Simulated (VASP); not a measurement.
# SrAs2Pt2 (P4/nmm) in VASP: single point with r2SCAN

Aim: the single point of SrAs2Pt2 with r2SCAN.

Everything below comes from runs of VASP 6.6.1. Logs are shortened: lines on timing, memory, paths and dates and some standing lists are left out, and cuts for length are marked.

## (1) The cell of the first run

The structure is tetragonal, space group P4/nmm (No. 129). The conventional cell has a = 4.543 Å, b = 4.543 Å, c = 9.994 Å, α = 90.00°, β = 90.00°, γ = 90.00°. Within 4.6 Å of Sr (site symmetry 4mm) lie 9 As at 3.36 to 3.80 Å and 9 Pt at 3.39 to 3.66 Å and 4 Sr at 4.54 Å. Within 3.3 Å of As (site symmetry 4mm) lie 5 Pt at 2.53 to 2.61 Å. As (site symmetry -4m2) has 4 Pt at 2.56 Å and 4 As at 3.21 Å and 4 Sr at 3.36 Å within 3.4 Å. Pt (site symmetry -4m2) has 4 As at 2.61 Å and 4 Pt at 3.21 Å and 4 Sr at 3.39 Å within 3.4 Å. Pt (site symmetry 4mm) has 5 As at 2.53 to 2.56 Å within 3.3 Å.

## (2) Single point, r2SCAN

File POSCAR:

```
SrAs2Pt2
1.0
    4.5432210000      0.0000000000      0.0000000000
    0.0000000000      4.5432210000      0.0000000000
    0.0000000000      0.0000000000      9.9944350000
Sr As Pt
2 4 4
Direct
    0.0000000000      0.5000000000      0.2518790000
    0.5000000000      0.0000000000      0.7481210000
    0.0000000000      0.5000000000      0.8715350000
    0.5000000000      0.0000000000      0.1284650000
    0.5000000000      0.5000000000      0.5000000000
    0.0000000000      0.0000000000      0.5000000000
    0.5000000000      0.5000000000      0.0000000000
    0.0000000000      0.0000000000      0.0000000000
    0.0000000000      0.5000000000      0.6184110000
    0.5000000000      0.0000000000      0.3815890000
```

File INCAR.step1:

```
ALGO = Normal ; EDIFF = 1E-4
ENCUT = 520 ; GGA = PE
ISMEAR = 0 ; LASPH = True
LCHARG = False ; LREAL = False
LWAVE = True ; NBANDS = 51
NELM = 100 ; PREC = Accurate
SIGMA = 0.1
```

File INCAR.step2:

```
ALGO = Normal ; EDIFF = 1E-7
ENCUT = 520 ; ISIF = 2
ISMEAR = 0 ; ISTART = 1
LASPH = True ; LCHARG = True
LELF = True ; LMIXTAU = True
LREAL = False ; LVHAR = True
LWAVE = False ; METAGGA = R2SCAN
NBANDS = 51 ; NELM = 100
PREC = Accurate ; SIGMA = 0.1
```

File KPOINTS:

```
k-points
0
Gamma
  4 4 2
```

Potentials or basis: VASP PAW PBE potentials, release 64 (Sr_sv, As, Pt).

On the command line:

```bash
$ cat potpaw_PBE.64/Sr_sv/POTCAR potpaw_PBE.64/As/POTCAR potpaw_PBE.64/Pt/POTCAR > POTCAR
$ cp INCAR.step1 INCAR
$ mpirun -np 1 vasp_std > vasp.out
$ cp INCAR.step2 INCAR
$ mpirun -np 1 vasp_std > vasp.out
```

OUTCAR:

```text
EDIFF = 1E-7
   ENCUT = 520
   ISIF = 2
   ISMEAR = 0
   ISTART = 1
   LASPH = True
   LREAL = False
   METAGGA = R2SCAN
   NELM = 100
   PREC = Accurate

 ion  position               nearest neighbor table
   1  0.000  0.500  0.252-   5 3.36   6 3.36   6 3.36   5 3.36   7 3.39   8 3.39   8 3.39   7 3.39
                             4 3.44   4 3.44   4 3.44   4 3.44  10 3.46  10 3.46  10 3.46  10 3.46
   2  0.500  0.000  0.748-   5 3.36   6 3.36   5 3.36   6 3.36   7 3.39   7 3.39   8 3.39   8 3.39
                             3 3.44   3 3.44   3 3.44   3 3.44   9 3.46   9 3.46   9 3.46   9 3.46
   3  0.000  0.500  0.872-   9 2.53   8 2.61   7 2.61   8 2.61   7 2.61   2 3.44   2 3.44   2 3.44
                             2 3.44   1 3.80
   4  0.500  0.000  0.128-  10 2.53   8 2.61   7 2.61   7 2.61   8 2.61   1 3.44   1 3.44   1 3.44
                             1 3.44   2 3.80
   5  0.500  0.500  0.500-   9 2.56  10 2.56  10 2.56   9 2.56   2 3.36   1 3.36   1 3.36   2 3.36

   6  0.000  0.000  0.500-   9 2.56  10 2.56   9 2.56  10 2.56   1 3.36   1 3.36   2 3.36   2 3.36

   7  0.500  0.500  0.000-   3 2.61   4 2.61   4 2.61   3 2.61   8 3.21   8 3.21   8 3.21   8 3.21
                             1 3.39   2 3.39   2 3.39   1 3.39
   8  0.000  0.000  0.000-   3 2.61   4 2.61   3 2.61   4 2.61   7 3.21   7 3.21   7 3.21   7 3.21
                             2 3.39   1 3.39   2 3.39   1 3.39
   9  0.000  0.500  0.618-   3 2.53   5 2.56   6 2.56   6 2.56   5 2.56   2 3.46   2 3.46   2 3.46
                             2 3.46   1 3.66
  10  0.500  0.000  0.382-   4 2.53   5 2.56   6 2.56   5 2.56   6 2.56   1 3.46   1 3.46   1 3.46
                             1 3.46   2 3.66

  LATTYP: Found a simple tetragonal cell.
 ALAT       =     4.5432210000
 C/A-ratio  =     2.1998566656

  Lattice vectors:

 A1 = (   4.5432210000,   0.0000000000,   0.0000000000)
 A2 = (   0.0000000000,   4.5432210000,   0.0000000000)
 A3 = (   0.0000000000,   0.0000000000,   9.9944350000)

Analysis of symmetry for initial positions (statically):
=====================================================================
 Subroutine PRICEL returns:
 Original cell was already a primitive cell.

 Routine SETGRP: Setting up the symmetry group for a
 simple tetragonal supercell.

 Subroutine GETGRP returns: Found 16 space group operations
 (whereof  8 operations were pure point group operations)
 out of a pool of 16 trial point group operations.

The static configuration has the point symmetry D_2d.
 The point group associated with its full space group is D_4h.
[... 125 lines left out ...]
   POTIM  = 0.5000    time-step for ionic-motion
   TEBEG  =    0.0;   TEEND  =   0.0 temperature during run
   PSTRESS=    0.0 pullay stress
   NELECT =      80.0000    total number of electrons
   NUPDOWN=      -1.0000    fix difference up-down
   EMIN   =  10.00;   EMAX   =-10.00  energy-range for DOS
   EFERMI =   0.00;   METHOD = LEGACY
   ISMEAR =     0;   SIGMA  =   0.10  broadening in eV -4-tet -1-fermi 0-gaus
   EFERMI_NEDOS =   21; number of points for ismear=-14 and -15
   IALGO  =     38    algorithm
   IMIX   =      4    mixing-type and parameters
     AMIX     =   0.40;   BMIX     =  1.00
     AMIX_MAG =   1.60;   BMIX_MAG =  1.00
  volume/ion in A,a.u.               =      20.63       139.21
  Fermi-wavevector in a.u.,A,eV,Ry     =   1.193831  2.256013 19.391463  1.425232
  Thomas-Fermi vector in A             =   2.329836
   LORBIT       =      0    0 simple, 1 ext, 2 COOP (PROOUT), +10 PAW based schemes
   METAGGA = R2SCAN    functional components
   LHFCALC =     F    Hartree Fock is set to
   AEXX    =    0.0000 exact exchange contribution
   IVDW    =     0    specifies the selected vdW correction
   LEPSILON=     F    determine dielectric tensor
   LRPA    =     F    only Hartree local field effects (RPA)
 non-spin polarized calculation
 Gauss-broadening in eV      SIGMA  =   0.10
  energy-cutoff  :      520.00
  volume of cell :      206.29
 maximum number of plane-waves:      5577
 NGX is ok and might be reduce to    36
   NGX = 17   NGY = 17   NGZ = 37

 number of electron      80.0000015 magnetization

 Free energy of the ion-electron system (eV)
  ---------------------------------------------------
  ext. energy  EPLUGINS =         0.00000000
  ---------------------------------------------------
  free energy    TOTEN  =      -303.55382286 eV

  energy without entropy =     -303.52665041  energy(sigma->0) =     -303.54023664

 E-fermi :   6.4474     XC(G=0): -11.5208

 val. band max:        6.4419817953   @ k =   0.2500   0.2500   0.5000
 cond. band min:       6.4660795984   @ k =   0.2500   0.0000   0.0000
 fundamental gap:      0.0240978031
 Fermi energy:         6.4473710987

 k-point     1 :       0.0000    0.0000    0.0000
  band No.  band energies     occupation
      1     -30.2123      2.00000
      2     -30.2118      2.00000
      3     -11.7437      2.00000
      4     -11.6770      2.00000
      5     -11.6230      2.00000
      6     -11.6230      2.00000
[... 637 lines left out ...]
     50      11.6300      0.00000
     51      11.8652      0.00000

------------------------ aborting loop because EDIFF is reached ----------------------------------------

  FORCE on cell =-STRESS in cart. coord.  units (eV):
  Direction    XX          YY          ZZ          XY          YZ          ZX
  --------------------------------------------------------------------------------------
  -------------------------------------------------------------------------------------
  Total       -4.2045574     -4.2045574     -4.2232628      0.0000000      0.0000000      0.0000000
  in kB      -32.6546394    -32.6546394    -32.7999151      0.0000000      0.0000000      0.0000000
  external PRESSURE =     -32.7030646 kB  Pullay stress =       0.0000000 kB

 VOLUME and BASIS-vectors are now :
 -----------------------------------------------------------------------------
  energy-cutoff  :      520.00
  volume of cell :      206.29
      direct lattice vectors                 reciprocal lattice vectors
     4.543221000  0.000000000  0.000000000     0.220108157  0.000000000  0.000000000
     0.000000000  4.543221000  0.000000000     0.000000000  0.220108157  0.000000000
     0.000000000  0.000000000  9.994435000     0.000000000  0.000000000  0.100055681

 POSITION                                       TOTAL-FORCE (eV/Angst)
 -----------------------------------------------------------------------------------
      0.00000      2.27161      2.51739         0.000000      0.000000      0.017579
      2.27161      0.00000      7.47705         0.000000      0.000000     -0.017579
      0.00000      2.27161      8.71050         0.000000     -0.000000      0.359841
      2.27161      0.00000      1.28394         0.000000      0.000000     -0.359841
      2.27161      2.27161      4.99722         0.000000     -0.000000     -0.000000
      0.00000      0.00000      4.99722         0.000000      0.000000     -0.000000
      2.27161      2.27161      0.00000        -0.000000      0.000000     -0.000000
      0.00000      0.00000      0.00000         0.000000     -0.000000     -0.000000
      0.00000      2.27161      6.18067         0.000000     -0.000000     -0.244510
      2.27161      0.00000      3.81377         0.000000      0.000000      0.244510
 -----------------------------------------------------------------------------------
    total drift:                                0.000000      0.000000      0.000000

  FREE ENERGIE OF THE ION-ELECTRON SYSTEM (eV)
  ---------------------------------------------------
  free  energy   TOTEN  =      -303.5538228627 eV

  energy  without entropy=     -303.5266504099  energy(sigma->0) =     -303.54023664
```

OSZICAR.step1:

```text
N       E                     dE             d eps       ncg     rms          rms(c)
DAV:   1     0.463888075937E+03    0.46389E+03   -0.37290E+04  1224   0.143E+03
DAV:   2    -0.217856274832E+02   -0.48567E+03   -0.46215E+03  1391   0.301E+02
DAV:   3    -0.545009748060E+02   -0.32715E+02   -0.31891E+02  1685   0.648E+01
DAV:   4    -0.557866993098E+02   -0.12857E+01   -0.12777E+01  1800   0.116E+01
DAV:   5    -0.558258187194E+02   -0.39119E-01   -0.39108E-01  1677   0.157E+00    0.322E+01
DAV:   6    -0.543975270996E+02    0.14283E+01   -0.10850E+01  1426   0.152E+01    0.146E+01
DAV:   7    -0.542043788607E+02    0.19315E+00   -0.27267E+00  1420   0.827E+00    0.712E+00
DAV:   8    -0.540757894162E+02    0.12859E+00   -0.44139E-01  1485   0.360E+00    0.162E+00
DAV:   9    -0.540610295459E+02    0.14760E-01   -0.88836E-02  1538   0.189E+00    0.625E-01
DAV:  10    -0.540599849169E+02    0.10446E-02   -0.16286E-02  1525   0.642E-01    0.285E-01
DAV:  11    -0.540598615136E+02    0.12340E-03   -0.32911E-03  1629   0.253E-01    0.841E-02
DAV:  12    -0.540598956819E+02   -0.34168E-04   -0.35188E-04  1298   0.813E-02
   1 F= -.54059896E+02 E0= -.54046644E+02  d E =-.265039E-01
```

It took 5 min on 1 thread of Intel Xeon Platinum 8559C (Emerald Rapids), shared host; peak memory 0.41 GiB.

Results:

- Free energy: -303.5538 eV
- Pressure: -3.3 GPa
- Largest force: 0.360 eV/Å
- Band gap on the k mesh: zero (bands 40 and 41 overlap by 2.03 eV)

Forces in eV/Å, atoms in the order of the input:
```
Sr   0.000  0.000  0.018
Sr   0.000  0.000 -0.018
As   0.000  0.000  0.360
As   0.000  0.000 -0.360
As   0.000  0.000  0.000
As   0.000  0.000  0.000
Pt   0.000  0.000  0.000
Pt   0.000  0.000  0.000
Pt   0.000  0.000 -0.245
Pt   0.000  0.000  0.245
```

Caveat: the cell stands under tension; the PAW data sets were made with another functional, which shifts forces and pressure a little; spin-orbit coupling is left out, which moves the levels of the heavy elements.
